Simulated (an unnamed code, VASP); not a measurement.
**C (Diamond) in two plane-wave programs**

One calculation is typed for both programs; each brings its own data sets. How far apart do they land? The cell is taken from a series of runs on this material, whose earlier steps may have relaxed, scaled, displaced or heated it; both programs get it as it stands.

Calculated with the unnamed code; plane waves, with VASP 6.6.1 beside it; HSE06, spin-orbit coupling.

## (1) Starting point

The structure is cubic, space group Fd-3m (No. 227). Conventional cell: a = 3.567 Å, b = 3.567 Å, c = 3.567 Å, α = 90.00°, β = 90.00°, γ = 90.00°. C has 4 C at 1.54 Å nearest.

Structure file:

```
C
1.0
     0.00000    1.78337    1.78337
     1.78337    0.00000    1.78337
     1.78337    1.78337    0.00000
C
2
Direct
  0.00000 0.00000 0.00000
  0.25000 0.25000 0.25000
```

## (2) VASP: single point, HSE06, spin-orbit coupling

With cell and atoms fixed, the geometry can't cause a difference; cores, projectors, grids and the points listed under the comparison can.

Lines of VASP's logs that name or quote its potential files are left out.

The run reads the wave functions of an earlier VASP run, which isn't shown here.

Contents of INCAR:

```
SYSTEM = C
PREC = Accurate
ENCUT = 520
EDIFF = 1E-06
NELM = 100
ISMEAR = -1
SIGMA = 0.02
LREAL = .FALSE.
ALGO = Normal
LHFCALC = .TRUE.
AEXX = 0.25
GGA = PE
HFSCREEN = 0.208
LASPH = .TRUE.
LNONCOLLINEAR = .TRUE.
MAGMOM = 0 0 0 0 0 0
NBANDS = 20
GGA_COMPAT = .FALSE.
LSORBIT = .TRUE.
PRECFOCK = Fast
LORBIT = 11
LWAVE = .FALSE.
LCHARG = .FALSE.
KPAR = 8
ISIF = 2
```

Contents of POSCAR:

```
C
1.0
    0.0000000000      1.7833700000      1.7833700000
    1.7833700000      0.0000000000      1.7833700000
    1.7833700000      1.7833700000      0.0000000000
C
2
Direct
    0.0000000000      0.0000000000      0.0000000000
    0.2500000000      0.2500000000      0.2500000000
```

Contents of KPOINTS:

```
Automatic mesh
0
Gamma
6 6 6
0 0 0
```

The projector-augmented-wave data sets are C (PBE family, release 64).

On the command line:

```console
mpirun -np 8 vasp_ncl
```

Numbers of over 12 decimals in the logs are rounded to 6 here.

Output:

```text
[banner, memory and clock lines left out]
running    8 mpi-ranks, on    1 nodes
 distrk:  each k-point on    1 cores,    8 groups
 distr:  one band on    1 cores,    1 groups

 POSCAR found type information on POSCAR C
 POSCAR found :  1 types and       2 ions
|                                                                             |
|           W    W    AA    RRRRR   N    N  II  N    N   GGGG   !!!           |
|           W    W   A  A   R    R  NN   N  II  NN   N  G    G  !!!           |
|           W    W  A    A  R    R  N N  N  II  N N  N  G       !!!           |
|           W WW W  AAAAAA  RRRRR   N  N N  II  N  N N  G  GGG   !            |
|           WW  WW  A    A  R   R   N   NN  II  N   NN  G    G                |
|           W    W  A    A  R    R  N    N  II  N    N   GGGG   !!!           |
|                                                                             |
|     For optimal performance we recommend to set                             |
|       NCORE = 2 up to number-of-cores-per-socket                            |
|     NCORE specifies how many cores store one orbital (NPAR=cpu/NCORE).      |
|     This setting can greatly improve the performance of VASP for DFT.       |
|     The default, NCORE=1 might be grossly inefficient on modern             |
|     multi-core architectures or massively parallel machines. Do your        |
|     Unfortunately you need to use the default for GW and RPA                |
|     calculations (for HF NCORE is supported but not extensively tested      |
|     yet).                                                                   |
|                                                                             |

 LDA part: xc-table for (Slater+PW92), standard interpolation
 found WAVECAR, reading the header
 POSCAR, INCAR and KPOINTS ok, starting setup
 FFT: planning ... GRIDC
 FFT: planning ... GRID_SOFT
 FFT: planning ... GRID
 reading WAVECAR
 the WAVECAR file was read successfully
 initial charge from wavefunction
 entering main loop
       N       E                     dE             d eps       ncg     rms          rms(c)
DAV:   1    -0.210404677942E+02   -0.21040E+02   -0.24960E-01   656   0.415E+00    0.727E-01
DAV:   2    -0.210409336340E+02   -0.46584E-03   -0.22865E-03   676   0.429E-01    0.443E-01
DAV:   3    -0.210403638657E+02    0.56977E-03   -0.28643E-04   684   0.161E-01    0.239E-01
DAV:   4    -0.210402096061E+02    0.15426E-03   -0.90754E-05   648   0.909E-02    0.127E-01
DAV:   5    -0.210401676393E+02    0.41967E-04   -0.22323E-05   688   0.453E-02    0.687E-02
DAV:   6    -0.210401555513E+02    0.12088E-04   -0.56658E-06   688   0.229E-02    0.371E-02
DAV:   7    -0.210401520243E+02    0.35270E-05   -0.14142E-06   672   0.115E-02    0.204E-02
DAV:   8    -0.210401509883E+02    0.10359E-05   -0.35746E-07   356   0.590E-03    0.115E-02
DAV:   9    -0.210401506626E+02    0.32575E-06   -0.13135E-07   336   0.382E-03
   1 F= -.21040151E+02 E0= -.21040151E+02  d E =-.268905E-12  mag=     0.0000     0.0000     0.0000
```

Parts of OUTCAR (step 2):

```text
ion  position               nearest neighbor table
   1  0.000  0.000  0.000-   2 1.54   2 1.54   2 1.54   2 1.54
   2  0.250  0.250  0.250-   1 1.54   1 1.54   1 1.54   1 1.54

  LATTYP: Found a face centered cubic cell.
 ALAT       =     3.5667400000

 Subroutine GETGRP returns: Found 48 space group operations
 (whereof 24 operations were pure point group operations)

The static configuration has the point symmetry T_d .
 The point group associated with its full space group is O_h .

 Found     16 irreducible k-points:

   k-points           NKPTS =     16   k-points in BZ     NKDIM =    216   number of bands    NBANDS=     20

   dimension x,y,z NGX =    20 NGY =   20 NGZ =   20
   dimension x,y,z NGXF=    40 NGYF=   40 NGZF=   40

   ENCUT  =  520.0 eV  38.22 Ry    6.18 a.u.   4.69  4.69  4.69*2*pi/ulx,y,z

   NELECT =       8.0000    total number of electrons

 k-points in reciprocal lattice and weights: Automatic mesh
   0.00000000  0.00000000  0.00000000       0.005
   0.16666667  0.00000000  0.00000000       0.037
   0.33333333  0.00000000  0.00000000       0.037
   0.50000000  0.00000000  0.00000000       0.019
   0.16666667  0.16666667  0.00000000       0.028
   0.33333333  0.16666667  0.00000000       0.111
   0.50000000  0.16666667  0.00000000       0.111
  -0.33333333  0.16666667  0.00000000       0.111
  -0.16666667  0.16666667  0.00000000       0.056
[...]
-0.33333333  0.33333333  0.16666667       0.111
  -0.33333333  0.50000000  0.16666667       0.056

  exchange ACFDT corr.  =         0.00000000  see jH, gK, PRB 81, 115126

 average (electrostatic) potential at core
       1 -41.6472       2 -41.6472

 E-fermi :   9.6067

 k-point     1 :       0.0000    0.0000    0.0000
  band No.  band energies     occupation
    ...
      4       9.1020      1.00000
      5       9.1167      1.00000
      6       9.1167      1.00000
      7       9.1167      1.00000
      8       9.1167      1.00000
      9      16.0789      0.00000
     10      16.0789      0.00000
     11      16.0918      0.00000
     12      16.0918      0.00000
     13      16.0918      0.00000
    ...

 k-point     2 :       0.1667    0.0000    0.0000
  band No.  band energies     occupation
    ...
      4       5.0320      1.00000
      5       8.0123      1.00000
      6       8.0123      1.00000
      7       8.0216      1.00000
      8       8.0216      1.00000
      9      17.5261      0.00000
     10      17.5261      0.00000
     11      17.5353      0.00000
     12      17.5353      0.00000
     13      17.9528      0.00000
    ...

 k-point     3 :       0.3333    0.0000    0.0000
  band No.  band energies     occupation
    ...
      4      -1.1591      1.00000
      5       6.5810      1.00000
      6       6.5810      1.00000
      7       6.5899      1.00000
      8       6.5899      1.00000
      9      18.9621      0.00000
     10      18.9621      0.00000
     11      18.9708      0.00000
     12      18.9708      0.00000
     13      19.1725      0.00000
    ...

  Total       -0.5132551     -0.5132551     -0.5132551      0.0000000     -0.0000000      0.0000000
  in kB      -72.4919036    -72.4919036    -72.4919036      0.0000000     -0.0000000      0.0000000
  external PRESSURE =     -72.4919036 kB  Pullay stress =       0.0000000 kB

  energy-cutoff  :      520.00
  volume of cell :       11.34
      direct lattice vectors                 reciprocal lattice vectors
     0.000000000  1.783370000  1.783370000    -0.280368067  0.280368067  0.280368067
     1.783370000  0.000000000  1.783370000     0.280368067 -0.280368067  0.280368067
     1.783370000  1.783370000  0.000000000     0.280368067  0.280368067 -0.280368067

 POSITION                                       TOTAL-FORCE (eV/Angst)
 -----------------------------------------------------------------------------------
      0.00000      0.00000      0.00000         0.000000      0.000000      0.000000
      0.89168      0.89168      0.89168        -0.000000     -0.000000     -0.000000
 -----------------------------------------------------------------------------------
    total drift:                               -0.000000      0.000000     -0.000000

  FREE ENERGIE OF THE ION-ELECTRON SYSTEM (eV)
  ---------------------------------------------------
  free  energy   TOTEN  =       -21.0401506626 eV

  energy  without entropy=      -21.0401506626  energy(sigma->0) =      -21.04015066

 Spin-Orbit-Coupling matrix elements
 Ion:    1  E_soc:     -0.0000125
 Ion:    2  E_soc:     -0.0000125

 total charge
# of ion       s       p       d       tot
------------------------------------------
    1        0.833   1.743   0.000   2.576
    2        0.833   1.743   0.000   2.576
--------------------------------------------------
tot          1.667   3.485   0.000   5.152

 magnetization (x)
# of ion       s       p       d       tot
------------------------------------------
    1       -0.000  -0.000   0.000  -0.000
    2        0.000   0.000   0.000   0.000
--------------------------------------------------
tot         -0.000  -0.000   0.000  -0.000

 magnetization (y)
# of ion       s       p       d       tot
------------------------------------------
    1       -0.000   0.000   0.000   0.000
    2        0.000   0.000   0.000   0.000
--------------------------------------------------
tot         -0.000   0.000   0.000   0.000

 magnetization (z)
# of ion       s       p       d       tot
------------------------------------------
    1        0.000  -0.000   0.000  -0.000
    2       -0.000  -0.000   0.000  -0.000
--------------------------------------------------
tot          0.000  -0.000   0.000  -0.000

[... 3 further parts left out ...]
```

The run ends at a pressure of -7.25 GPa.

[end of part 1 of 2]

[Lines on the potential files, build, host, timing and source positions are cut from VASP's logs without a mark.]

[Logs are printed without paths, hosts, clocks, repeated set-up lines and the standing remarks that a program may print on its own settings, such as how far it seeks lower states.]

[Hosts, paths, dates, database ids (printed as entryN), source tags and the programs' standing remarks are cut or masked in the printed files.]

[VASP runs that did not converge can be left out without a line of their own.]
